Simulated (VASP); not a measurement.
# CdPd3 (Pm-3m) in VASP: single point with r2SCAN

Aim: the single point of CdPd3 with r2SCAN.

All numbers are computed with VASP 6.6.1; they aren't measurements. Logs are shortened: lines on timing, memory, paths and dates and some standing lists are left out, and cuts for length are marked.

**1. The crystal as given**

It takes space group Pm-3m (No. 221, cubic). The conventional cell has a = 3.997 Å, b = 3.997 Å, c = 3.997 Å, α = 90.00°, β = 90.00°, γ = 90.00°. Cd (site symmetry m-3m) has 12 Pd at 2.83 Å as nearest neighbours. Pd (site symmetry 4/mmm) is surrounded by 4 Cd at 2.83 Å and 8 Pd at 2.83 Å.

The cell comes from a database or a generator and needn't be the stable form of this composition.

**2. Single point, r2SCAN**

Input file POSCAR:

```
CdPd3
1.0
    3.9969700000      0.0000000000      0.0000000000
    0.0000000000      3.9969700000      0.0000000000
    0.0000000000      0.0000000000      3.9969700000
Cd Pd
1 3
Direct
    0.0000000000      0.0000000000      0.0000000000
    0.0000000000      0.5000000000      0.5000000000
    0.5000000000      0.0000000000      0.5000000000
    0.5000000000      0.5000000000      0.0000000000
```

Input file INCAR.step1:

```
  ALGO = Normal
  EDIFF = 1E-4
  ENCUT = 520
  GGA = PE
  ISMEAR = 1
  LASPH = True
  LCHARG = False
  LREAL = False
  LWAVE = True
  NBANDS = 29
  NELM = 60
  PREC = Accurate
  SIGMA = 0.1
```

Input file INCAR.step2:

```
  ALGO = Normal
  EDIFF = 1E-6
  ENCUT = 520
  ISIF = 2
  ISMEAR = 1
  ISTART = 1
  LASPH = True
  LCHARG = True
  LELF = True
  LMIXTAU = True
  LREAL = False
  LVHAR = True
  LWAVE = False
  METAGGA = R2SCAN
  NBANDS = 29
  NELM = 60
  PREC = Accurate
  SIGMA = 0.1
```

Input file KPOINTS:

```
k-points
0
Gamma
  5 5 5
```

Potentials or basis: VASP PAW PBE potentials, release 64 (Cd, Pd).

The run is started by

```
> cat potpaw_PBE.64/Cd/POTCAR potpaw_PBE.64/Pd/POTCAR > POTCAR
> cp INCAR.step1 INCAR
> mpirun -np 1 vasp_std > vasp.out
> cp INCAR.step2 INCAR
> mpirun -np 1 vasp_std > vasp.out
```

OUTCAR:

```text
EDIFF = 1E-6
   ENCUT = 520
   ISIF = 2
   ISMEAR = 1
   ISTART = 1
   LASPH = True
   LREAL = False
   METAGGA = R2SCAN
   NELM = 60
   PREC = Accurate

 ion  position               nearest neighbor table
   1  0.000  0.000  0.000-   2 2.83   3 2.83   4 2.83   2 2.83   3 2.83   2 2.83   4 2.83   2 2.83
                             3 2.83   4 2.83   3 2.83   4 2.83
   2  0.000  0.500  0.500-   1 2.83   3 2.83   4 2.83   1 2.83   4 2.83   1 2.83   3 2.83   1 2.83
                             3 2.83   4 2.83   4 2.83   3 2.83
   3  0.500  0.000  0.500-   1 2.83   2 2.83   4 2.83   1 2.83   4 2.83   2 2.83   4 2.83   4 2.83
                             1 2.83   2 2.83   1 2.83   2 2.83
   4  0.500  0.500  0.000-   1 2.83   2 2.83   3 2.83   2 2.83   3 2.83   1 2.83   3 2.83   3 2.83
                             1 2.83   2 2.83   2 2.83   1 2.83

  LATTYP: Found a simple cubic cell.
 ALAT       =     3.9969700000

  Lattice vectors:

 A1 = (   3.9969700000,   0.0000000000,   0.0000000000)
 A2 = (   0.0000000000,   3.9969700000,   0.0000000000)
 A3 = (   0.0000000000,   0.0000000000,   3.9969700000)

Analysis of symmetry for initial positions (statically):
=====================================================================
 Subroutine PRICEL returns:
 Original cell was already a primitive cell.

 Routine SETGRP: Setting up the symmetry group for a
 simple cubic supercell.

 Subroutine GETGRP returns: Found 48 space group operations
[... 9 lines left out ...]

 Routine SETGRP: Setting up the symmetry group for a
 simple cubic supercell.

 Subroutine GETGRP returns: Found 48 space group operations
[... 11 lines left out ...]
                                     Primitive cell

  volume of cell :      63.8547

  direct lattice vectors                    reciprocal lattice vectors
     3.996970000  0.000000000  0.000000000     0.250189519  0.000000000  0.000000000
     0.000000000  3.996970000  0.000000000     0.000000000  0.250189519  0.000000000
     0.000000000  0.000000000  3.996970000     0.000000000  0.000000000  0.250189519

  length of vectors
     3.996970000  3.996970000  3.996970000     0.250189519  0.250189519  0.250189519

  position of ions in fractional coordinates (direct lattice)
     0.000000000  0.000000000  0.000000000
     0.000000000  0.500000000  0.500000000
     0.500000000  0.000000000  0.500000000
     0.500000000  0.500000000  0.000000000

  ion indices of the primitive-cell ions
   primitive index   ion index
                 1           1
                 2           2
                 3           3
                 4           4

----------------------------------------------------------------------------------------

 KPOINTS: k-points

Automatic generation of k-mesh.
 Grid dimensions read from file:
 generate k-points for:    5    5    5

 Generating k-lattice:

  Cartesian coordinates                     Fractional coordinates (reciprocal lattice)
     0.050037904  0.000000000  0.000000000     0.200000000  0.000000000  0.000000000
     0.000000000  0.050037904  0.000000000     0.000000000  0.200000000  0.000000000
     0.000000000  0.000000000  0.050037904     0.000000000  0.000000000  0.200000000

  Length of vectors
     0.050037904  0.050037904  0.050037904

  Shift w.r.t. Gamma in fractional coordinates (k-lattice)
     0.000000000  0.000000000  0.000000000

 Subroutine IBZKPT returns following result:
 ===========================================

 Found     10 irreducible k-points:

 Following reciprocal coordinates:
            Coordinates               Weight
  0.000000  0.000000  0.000000      1.000000
  0.200000  0.000000  0.000000      6.000000
  0.400000  0.000000  0.000000      6.000000
  0.200000  0.200000  0.000000     12.000000
  0.400000  0.200000  0.000000     24.000000
  0.400000  0.400000  0.000000     12.000000
  0.200000  0.200000  0.200000      8.000000
  0.400000  0.200000  0.200000     24.000000
  0.400000  0.400000  0.200000     24.000000
  0.400000  0.400000  0.400000      8.000000
   k-points           NKPTS =     10   k-points in BZ     NKDIM =     10   number of bands    NBANDS=     29
   number of dos      NEDOS =    301   number of ions     NIONS =      4
   total plane-waves  NPLWV =  27000
   dimension x,y,z NGX =    30 NGY =   30 NGZ =   30
   dimension x,y,z NGXF=    60 NGYF=   60 NGZF=   60
   ions per type =               1   3
   NGX,Y,Z   is equivalent  to a cutoff of  12.48, 12.48, 12.48 a.u.
   NGXF,Y,Z  is equivalent  to a cutoff of  24.96, 24.96, 24.96 a.u.
 SYSTEM =  unknown system
   PREC   = accura    normal or accurate (medium, high low for compatibility)
   ISTART =      1    job   : 0-new  1-cont  2-samecut
   ICHARG =      0    charge: 1-file 2-atom 10-const
   ISPIN  =      1    spin polarized calculation?
   LNONCOLLINEAR =      F non collinear calculations
   LSORBIT =      F    spin-orbit coupling
   LASPH  =      T    aspherical Exc in radial PAW
   ENCUT  =  520.0 eV  38.22 Ry    6.18 a.u.   7.43  7.43  7.43*2*pi/ulx,y,z
   NELM   =     60;   NELMIN=  2; NELMDL=  0     # of ELM steps
   EDIFF  = 0.1E-05   stopping-criterion for ELM
   LREAL  =      F    real-space projection
   EDIFFG = 0.1E-04   stopping-criterion for IOM
   NSW    =      0    number of steps for IOM
   IBRION =     -1    ionic relax: 0-MD 1-quasi-New 2-CG
   NFREE  =      0    steps in history (QN), initial steepest desc. (CG)
   ISIF   =      2    stress and relaxation
   ISYM   =      2    0-nonsym 1-usesym 2-fastsym
   POTIM  = 0.5000    time-step for ionic-motion
   TEBEG  =    0.0;   TEEND  =   0.0 temperature during run
   PSTRESS=    0.0 pullay stress
   NELECT =      42.0000    total number of electrons
   NUPDOWN=      -1.0000    fix difference up-down
   EMIN   =  10.00;   EMAX   =-10.00  energy-range for DOS
   EFERMI =   0.00;   METHOD = LEGACY
   ISMEAR =     1;   SIGMA  =   0.10  broadening in eV -4-tet -1-fermi 0-gaus
   EFERMI_NEDOS =   21; number of points for ismear=-14 and -15
   IALGO  =     38    algorithm
   IMIX   =      4    mixing-type and parameters
     AMIX     =   0.40;   BMIX     =  1.00
     AMIX_MAG =   1.60;   BMIX_MAG =  1.00
  volume/ion in A,a.u.               =      15.96       107.73
  Fermi-wavevector in a.u.,A,eV,Ry     =   1.423728  2.690456 27.579030  2.027002
  Thomas-Fermi vector in A             =   2.544295
   LORBIT       =      0    0 simple, 1 ext, 2 COOP (PROOUT), +10 PAW based schemes
   METAGGA = R2SCAN    functional components
   LHFCALC =     F    Hartree Fock is set to
   AEXX    =    0.0000 exact exchange contribution
   IVDW    =     0    specifies the selected vdW correction
   LEPSILON=     F    determine dielectric tensor
   LRPA    =     F    only Hartree local field effects (RPA)
 non-spin polarized calculation
 Methfessel and Paxton  Order N= 1 SIGMA  =   0.10
  energy-cutoff  :      520.00
  volume of cell :       63.85
 maximum number of plane-waves:      1743
 NGX is ok and might be reduce to    30
   NGX = 15   NGY = 15   NGZ = 15

 number of electron      41.9999971 magnetization

 Free energy of the ion-electron system (eV)
  ---------------------------------------------------
  ext. energy  EPLUGINS =         0.00000000
  ---------------------------------------------------
  free energy    TOTEN  =       -90.05310367 eV

  energy without entropy =      -90.05593059  energy(sigma->0) =      -90.05404598

 E-fermi :   7.3072     XC(G=0): -13.5510

 val. band max:        7.2869344041   @ k =   0.2000   0.2000   0.0000
 cond. band min:       7.3111158576   @ k =   0.4000   0.4000   0.4000
 fundamental gap:      0.0241814535
 Fermi energy:         7.3071635717

 k-point     1 :       0.0000    0.0000    0.0000
  band No.  band energies     occupation
      1      -1.5480      2.00000
      2      -1.5480      2.00000
      3      -1.3715      2.00000
      4      -1.3715      2.00000
      5      -1.3715      2.00000
      6      -0.4024      2.00000
[... 21 lines left out ...]
     28      19.3851      0.00000
     29      19.3851      0.00000

 k-point     2 :       0.2000    0.0000    0.0000
  band No.  band energies     occupation
      1      -1.4858      2.00000
      2      -1.4322      2.00000
      3      -1.3483      2.00000
      4      -1.3103      2.00000
      5      -1.3103      2.00000
      6       0.0542      2.00000
[... 21 lines left out ...]
     28      18.6811      0.00000
     29      18.6811      0.00000

 k-point     3 :       0.4000    0.0000    0.0000
  band No.  band energies     occupation
      1      -1.3848      2.00000
      2      -1.3102      2.00000
      3      -1.2419      2.00000
      4      -1.2043      2.00000
      5      -1.2043      2.00000
      6       1.3410      2.00000
[... 21 lines left out ...]
     28      16.9216      0.00000
     29      17.7234      0.00000

 k-point     4 :       0.2000    0.2000    0.0000
  band No.  band energies     occupation
      1      -1.4257      2.00000
      2      -1.3422      2.00000
      3      -1.3058      2.00000
      4      -1.2838      2.00000
      5      -1.2832      2.00000
      6       0.4940      2.00000
[... 21 lines left out ...]
     28      18.9564      0.00000
     29      19.2742      0.00000

 k-point     5 :       0.4000    0.2000    0.0000
  band No.  band energies     occupation
      1      -1.3322      2.00000
      2      -1.2696      2.00000
      3      -1.2579      2.00000
      4      -1.2013      2.00000
      5      -1.1632      2.00000
      6       1.6676      2.00000
[... 21 lines left out ...]
     28      18.0540      0.00000
     29      19.7056      0.00000

 k-point     6 :       0.4000    0.4000    0.0000
  band No.  band energies     occupation
      1      -1.3651      2.00000
      2      -1.2410      2.00000
      3      -1.2033      2.00000
      4      -1.1940      2.00000
      5      -1.0105      2.00000
      6       2.3936      2.00000
[... 21 lines left out ...]
     28      18.8861      0.00000
     29      18.9211      0.00000

 k-point     7 :       0.2000    0.2000    0.2000
  band No.  band energies     occupation
      1      -1.3619      2.00000
      2      -1.3619      2.00000
      3      -1.2824      2.00000
      4      -1.2380      2.00000
      5      -1.2380      2.00000
      6       0.9152      2.00000
[... 21 lines left out ...]
     28      19.1347      0.00000
     29      19.3240      0.00000

 k-point     8 :       0.4000    0.2000    0.2000
  band No.  band energies     occupation
      1      -1.3067      2.00000
      2      -1.3043      2.00000
      3      -1.2715      2.00000
      4      -1.2210      2.00000
      5      -1.1055      2.00000
      6       1.9225      2.00000
[... 21 lines left out ...]
     28      19.6311      0.00000
     29      20.1162      0.00000

 k-point     9 :       0.4000    0.4000    0.2000
  band No.  band energies     occupation
      1      -1.3890      2.00000
      2      -1.3005      2.00000
      3      -1.2941      2.00000
      4      -1.1659      2.00000
      5      -1.0200      2.00000
      6       2.1548      2.00000
[... 21 lines left out ...]
     28      17.7885      0.00000
     29      20.7257      0.00000

 k-point    10 :       0.4000    0.4000    0.4000
  band No.  band energies     occupation
      1      -1.4294      2.00000
      2      -1.4294      2.00000
      3      -1.4239      2.00000
      4      -1.0537      2.00000
      5      -1.0537      2.00000
      6       1.7591      2.00000
[... 21 lines left out ...]
     28      15.2491      0.00000
     29      23.8923      0.00000

------------------------ aborting loop because EDIFF is reached ----------------------------------------

  FORCE on cell =-STRESS in cart. coord.  units (eV):
  Direction    XX          YY          ZZ          XY          YZ          ZX
  --------------------------------------------------------------------------------------
  -------------------------------------------------------------------------------------
  Total        0.0030828      0.0030828      0.0030828      0.0000000     -0.0000000      0.0000000
  in kB        0.0773506      0.0773506      0.0773506      0.0000000     -0.0000000      0.0000000
  external PRESSURE =       0.0773506 kB  Pullay stress =       0.0000000 kB

 VOLUME and BASIS-vectors are now :
 -----------------------------------------------------------------------------
  energy-cutoff  :      520.00
  volume of cell :       63.85
      direct lattice vectors                 reciprocal lattice vectors
     3.996970000  0.000000000  0.000000000     0.250189519  0.000000000  0.000000000
     0.000000000  3.996970000  0.000000000     0.000000000  0.250189519  0.000000000
     0.000000000  0.000000000  3.996970000     0.000000000  0.000000000  0.250189519

 POSITION                                       TOTAL-FORCE (eV/Angst)
 -----------------------------------------------------------------------------------
      0.00000      0.00000      0.00000         0.000000      0.000000      0.000000
      0.00000      1.99849      1.99849         0.000000      0.000000      0.000000
      1.99849      0.00000      1.99849         0.000000      0.000000      0.000000
      1.99849      1.99849      0.00000         0.000000      0.000000      0.000000
 -----------------------------------------------------------------------------------
    total drift:                                0.000000      0.000000     -0.000000

  FREE ENERGIE OF THE ION-ELECTRON SYSTEM (eV)
  ---------------------------------------------------
  free  energy   TOTEN  =       -90.0531036666 eV

  energy  without entropy=      -90.0559305931  energy(sigma->0) =      -90.05404598
```

Wall time 40 s (1 thread of Intel Xeon 6975P-C (Granite Rapids), shared host); peak memory 0.17 GiB.

What came out:

```
Free energy            : -90.0531 eV
Pressure               : 0.0 GPa
Band gap on the k mesh : none (metal or under the smearing width)
```

Caveat: the PAW data sets were made with another functional, which shifts forces and pressure a little.
